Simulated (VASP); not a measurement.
A run of VASP 6.6.1 is set up as follows.

File INCAR:

```
PREC = Accurate
ENCUT = 600
EDIFF = 1E-6
ISMEAR = 1
SIGMA = 0.1
LREAL = F
LASPH = T
NELM = 80
ALGO = Normal
ISIF = 3
LWAVE = F
LCHARG = F
GGA = PE
IVDW = 12
IBRION = 2
NSW = 90
EDIFFG = -0.01
KPAR = 2
```

The input KPOINTS:

```
regular mesh
0
Gamma
  6 6 12
```

Contents of POSCAR:

```
Sb2Ru
1.0
    5.9514000000      0.0000000000      0.0000000000
    0.0000000000      6.6743000000      0.0000000000
    0.0000000000      0.0000000000      3.1790000000
Sb Ru
4 2
Direct
    0.1812000000      0.3590000000      0.0000000000
    0.8188000000      0.6410000000      0.0000000000
    0.6812000000      0.1410000000      0.5000000000
    0.3188000000      0.8590000000      0.5000000000
    0.0000000000      0.0000000000      0.0000000000
    0.5000000000      0.5000000000      0.5000000000
```

Potentials or basis: VASP PAW PBE potentials, release 64 (Sb, Ru_pv).

Launch:

```sh
$ cat potpaw_PBE.64/Sb/POTCAR potpaw_PBE.64/Ru_pv/POTCAR > POTCAR
$ mpirun -np 2 vasp_std > vasp.out
```

(1) What does it give for the space group after relaxing (to 0.05 Å)?

(2) Predict the dispersion energy per atom.

(3) Predict the relaxed volume.

Answers

(1) Pnnm (No. 58).

(2) -0.577 eV.

(3) 21.05 Å³/atom.

The PBE+D3(BJ) cell relaxation behind this (6 atoms in its input) needed 11 min (wall time) on 2 MPI ranks of Intel Xeon Platinum 8259CL (Skylake/Cascade Lake). The host was shared with other jobs.
